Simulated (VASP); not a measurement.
# KAuF3 (Pm-3m) in VASP: further runs

The runs below take KAuF3 through single point, relaxation of the atoms, with PBEsol.

All numbers are computed with VASP 6.6.1; they aren't measurements. Logs are shortened: lines on timing, memory, paths and dates and some standing lists are left out, and cuts for length are marked.

## Step 1: The cell of the first run

It takes space group Pm-3m (No. 221, cubic). Conventional cell: a = 4.484 Å, b = 4.484 Å, c = 4.484 Å, α = 90.00°, β = 90.00°, γ = 90.00°. K (site symmetry m-3m) has 12 F at 3.17 Å and 8 Au at 3.88 Å within 4.2 Å. Au (site symmetry m-3m) has 6 F at 2.24 Å within 3.0 Å. F (site symmetry 4/mmm) has 2 Au at 2.24 Å within 3.0 Å.

## Step 2: Single point, PBEsol

File INCAR:

```
PREC = Accurate
ENCUT = 600
EDIFF = 1E-6
ISMEAR = -1
SIGMA = 0.15
LREAL = F
LASPH = T
NELM = 120
ALGO = Normal
ISIF = 2
LWAVE = F
LCHARG = T
GGA = PS
LELF = T
LVHAR = T
NBANDS = 28
GGA_COMPAT = F
```

File KPOINTS:

```
Automatic mesh
0
Gamma
  5 5 5
```

File POSCAR:

```
KAuF3
1.0
    4.4844000000      0.0000000000      0.0000000000
    0.0000000000      4.4844000000      0.0000000000
    0.0000000000      0.0000000000      4.4844000000
K Au F
1 1 3
Direct
    0.5000000000      0.5000000000      0.5000000000
    0.0000000000      0.0000000000      0.0000000000
    0.5000000000      0.0000000000      0.0000000000
    0.0000000000      0.0000000000      0.5000000000
    0.0000000000      0.5000000000      0.0000000000
```

Potentials or basis: VASP PAW PBE potentials, release 64 (K_sv, Au, F).

Command:

```bash
> cat potpaw_PBE.64/K_sv/POTCAR potpaw_PBE.64/Au/POTCAR potpaw_PBE.64/F/POTCAR > POTCAR
> mpirun -np 1 vasp_std > vasp.out
```

OUTCAR:

```text
PREC = Accurate
   ENCUT = 600
   EDIFF = 1E-6
   ISMEAR = -1
   LREAL = F
   LASPH = T
   NELM = 120
   ISIF = 2
   GGA = PS

 ion  position               nearest neighbor table
   1  0.500  0.500  0.500-
   2  0.000  0.000  0.000-   3 2.24   4 2.24   5 2.24   4 2.24   5 2.24   3 2.24
   3  0.500  0.000  0.000-   2 2.24   2 2.24
   4  0.000  0.000  0.500-   2 2.24   2 2.24
   5  0.000  0.500  0.000-   2 2.24   2 2.24

  LATTYP: Found a simple cubic cell.
 ALAT       =     4.4844000000

  Lattice vectors:

 A1 = (   4.4844000000,   0.0000000000,   0.0000000000)
 A2 = (   0.0000000000,   4.4844000000,   0.0000000000)
 A3 = (   0.0000000000,   0.0000000000,   4.4844000000)

Analysis of symmetry for initial positions (statically):
=====================================================================
 Subroutine PRICEL returns:
 Original cell was already a primitive cell.

 Routine SETGRP: Setting up the symmetry group for a
 simple cubic supercell.

 Subroutine GETGRP returns: Found 48 space group operations
 (whereof 48 operations were pure point group operations)
 out of a pool of 48 trial point group operations.

The static configuration has the point symmetry O_h .

Analysis of symmetry for dynamics (positions and initial velocities):
=====================================================================
 Subroutine PRICEL returns:
 Original cell was already a primitive cell.

 Routine SETGRP: Setting up the symmetry group for a
 simple cubic supercell.

 Subroutine GETGRP returns: Found 48 space group operations
 (whereof 48 operations were pure point group operations)
 out of a pool of 48 trial point group operations.

The dynamic configuration has the point symmetry O_h .

 Subroutine INISYM returns: Found 48 space group operations
 (whereof 48 operations are pure point group operations),
 and found     1 'primitive' translations

----------------------------------------------------------------------------------------

                                     Primitive cell

  volume of cell :      90.1806

  direct lattice vectors                    reciprocal lattice vectors
     4.484400000  0.000000000  0.000000000     0.222995273  0.000000000  0.000000000
     0.000000000  4.484400000  0.000000000     0.000000000  0.222995273  0.000000000
     0.000000000  0.000000000  4.484400000     0.000000000  0.000000000  0.222995273

  length of vectors
     4.484400000  4.484400000  4.484400000     0.222995273  0.222995273  0.222995273
[... 72 lines left out ...]
   EDIFF  = 0.1E-05   stopping-criterion for ELM
   LREAL  =      F    real-space projection
   EDIFFG = 0.1E-04   stopping-criterion for IOM
   NSW    =      0    number of steps for IOM
   IBRION =     -1    ionic relax: 0-MD 1-quasi-New 2-CG
   NFREE  =      0    steps in history (QN), initial steepest desc. (CG)
   ISIF   =      2    stress and relaxation
   ISYM   =      2    0-nonsym 1-usesym 2-fastsym
   POTIM  = 0.5000    time-step for ionic-motion
   TEBEG  =    0.0;   TEEND  =   0.0 temperature during run
   PSTRESS=    0.0 pullay stress
   NELECT =      41.0000    total number of electrons
   NUPDOWN=      -1.0000    fix difference up-down
   EMIN   =  10.00;   EMAX   =-10.00  energy-range for DOS
   EFERMI =   0.00;   METHOD = LEGACY
   ISMEAR =    -1;   SIGMA  =   0.15  broadening in eV -4-tet -1-fermi 0-gaus
   EFERMI_NEDOS =   21; number of points for ismear=-14 and -15
   IALGO  =     38    algorithm
   IMIX   =      4    mixing-type and parameters
     AMIX     =   0.40;   BMIX     =  1.00
     AMIX_MAG =   1.60;   BMIX_MAG =  1.00
  volume/ion in A,a.u.               =      18.04       121.71
  Fermi-wavevector in a.u.,A,eV,Ry     =   1.258824  2.378833 21.560316  1.584639
  Thomas-Fermi vector in A             =   2.392415
   LORBIT       =      0    0 simple, 1 ext, 2 COOP (PROOUT), +10 PAW based schemes
   GGA     = PS    functional components
   LHFCALC =     F    Hartree Fock is set to
   AEXX    =    0.0000 exact exchange contribution
   IVDW    =     0    specifies the selected vdW correction
   LEPSILON=     F    determine dielectric tensor
   LRPA    =     F    only Hartree local field effects (RPA)
 non-spin polarized calculation
  energy-cutoff  :      600.00
  volume of cell :       90.18
 maximum number of plane-waves:      3034
 NGX is ok and might be reduce to    36
   NGX = 17   NGY = 17   NGZ = 17

 number of electron      41.0000011 magnetization

 Free energy of the ion-electron system (eV)
  ---------------------------------------------------
  ext. energy  EPLUGINS =         0.00000000
  ---------------------------------------------------
  free energy    TOTEN  =       -18.89352327 eV

  energy without entropy =      -18.81959533  energy(sigma->0) =      -18.85655930

 E-fermi :   0.6550     XC(G=0):  -8.9877

 val. band max:        0.5454663577   @ k =   0.4000   0.2000   0.2000
 cond. band min:       1.2950040419   @ k =   0.4000   0.4000   0.4000
 fundamental gap:      0.7495376842
 Fermi energy:         0.6550461655

 k-point     1 :       0.0000    0.0000    0.0000
  band No.  band energies     occupation
      1     -28.3356      2.00000
      2     -21.7848      2.00000
      3     -21.5256      2.00000
      4     -21.5256      2.00000
      5     -11.8538      2.00000
      6     -11.8538      2.00000
[... 299 lines left out ...]
     27       9.7147      0.00000
     28       9.7147      0.00000

------------------------ aborting loop because EDIFF is reached ----------------------------------------

  FORCE on cell =-STRESS in cart. coord.  units (eV):
  Direction    XX          YY          ZZ          XY          YZ          ZX
  --------------------------------------------------------------------------------------
  -------------------------------------------------------------------------------------
  Total       -2.0210339     -2.0210339     -2.0210339     -0.0000000     -0.0000000      0.0000000
  in kB      -35.9063400    -35.9063400    -35.9063400     -0.0000000     -0.0000000      0.0000000
  external PRESSURE =     -35.9063400 kB  Pullay stress =       0.0000000 kB

 VOLUME and BASIS-vectors are now :
 -----------------------------------------------------------------------------
  energy-cutoff  :      600.00
  volume of cell :       90.18
      direct lattice vectors                 reciprocal lattice vectors
     4.484400000  0.000000000  0.000000000     0.222995273  0.000000000  0.000000000
     0.000000000  4.484400000  0.000000000     0.000000000  0.222995273  0.000000000
     0.000000000  0.000000000  4.484400000     0.000000000  0.000000000  0.222995273

 POSITION                                       TOTAL-FORCE (eV/Angst)
 -----------------------------------------------------------------------------------
      2.24220      2.24220      2.24220         0.000000      0.000000      0.000000
      0.00000      0.00000      0.00000         0.000000      0.000000      0.000000
      2.24220      0.00000      0.00000         0.000000      0.000000      0.000000
      0.00000      0.00000      2.24220         0.000000      0.000000      0.000000
      0.00000      2.24220      0.00000         0.000000      0.000000      0.000000
 -----------------------------------------------------------------------------------
    total drift:                                0.000000      0.000000     -0.000000

  FREE ENERGIE OF THE ION-ELECTRON SYSTEM (eV)
  ---------------------------------------------------
  free  energy   TOTEN  =       -18.8935232734 eV

  energy  without entropy=      -18.8195953321  energy(sigma->0) =      -18.85655930
```

stdout:

```text
POSCAR found type information on POSCAR K AuF
 POSCAR found :  3 types and       5 ions
 scaLAPACK will be used
 -----------------------------------------------------------------------------
|                                                                             |
|                                                                             |
|     You enforced a specific xc type in the INCAR file but a different       |
|     I HOPE YOU KNOW WHAT YOU ARE DOING!                                     |
|                                                                             |
 -----------------------------------------------------------------------------

 LDA part: xc-table for (Slater+PW92), standard interpolation
 POSCAR, INCAR and KPOINTS ok, starting setup
 FFT: planning ... GRIDC
 FFT: planning ... GRID_SOFT
 FFT: planning ... GRID
 WAVECAR not read
 entering main loop
```

Run time: 19 s. Hardware: 1 thread of Intel Xeon (Emerald Rapids), shared host; peak memory 0.22 GiB.

What came out:

```
Free energy            : -18.8935 eV
Pressure               : -3.6 GPa
Band gap on the k mesh : zero (an odd number of electrons rules out a gap without spin polarisation)
```

Caveat: the cell stands under tension; the PAW data sets were made with another functional, which shifts forces and pressure a little; spin-orbit coupling is left out, which moves the levels of the heavy elements; an odd number of electrons without spin polarisation forces a metal; a magnetic or distorted state may lie lower.

## Step 3: Relaxation of the atoms, PBEsol

File INCAR:

```
SYSTEM = KAuF3
ALGO = Normal
EDIFF = 1E-7
EDIFFG = -0.01
ENCUT = 520
GGA = PS
GGA_COMPAT = .FALSE.
IBRION = 2
ISIF = 2
ISMEAR = -1
LASPH = .TRUE.
LCHARG = .FALSE.
LREAL = .FALSE.
LWAVE = .FALSE.
NELM = 120
NELMIN = 4
NSW = 80
PREC = Accurate
SIGMA = 0.15
```

File KPOINTS:

```
k-points
0
G
  5 5 5
  0 0 0
```

POSCAR is that of step 2.

Potentials or basis: VASP PAW PBE potentials, release 64 (K_sv, Au, F).

Command:

```bash
> cat potpaw_PBE.64/K_sv/POTCAR potpaw_PBE.64/Au/POTCAR potpaw_PBE.64/F/POTCAR > POTCAR
> mpirun -np 1 vasp_std > vasp.out
```

It took 19 s on 1 thread of Intel Xeon (Emerald Rapids), shared host; peak memory 0.22 GiB.

It converged, with:

* Free energy: -18.8885 eV
* Pressure after relaxing: -3.6 GPa
* Band gap on the k mesh: zero (an odd number of electrons rules out a gap without spin polarisation)

Final structure:
```
K Au F
1.0
     4.48440    0.00000    0.00000
     0.00000    4.48440    0.00000
     0.00000    0.00000    4.48440
K Au F
1 1 3
Direct
  0.50000 0.50000 0.50000
  0.00000 0.00000 0.00000
  0.50000 0.00000 0.00000
  0.00000 0.00000 0.50000
  0.00000 0.50000 0.00000
```

Levels at points of the mesh, in eV from the Fermi level:
```
           k point  band 17  band 18  band 19  band 20  band 21  band 22  band 23  band 24
(0.00, 0.00, 0.00)    -2.77    -2.77    -2.77    -2.18    -2.18     0.76     6.52     6.85
```

Caveat: the relaxation stopped at its first step, so nothing moved; the PAW data sets were made with another functional, which shifts forces and pressure a little; spin-orbit coupling is left out, which moves the levels of the heavy elements; an odd number of electrons without spin polarisation forces a metal; a magnetic or distorted state may lie lower.

The gap in the log of VASP goes by the Fermi energy; the results here count the filled bands.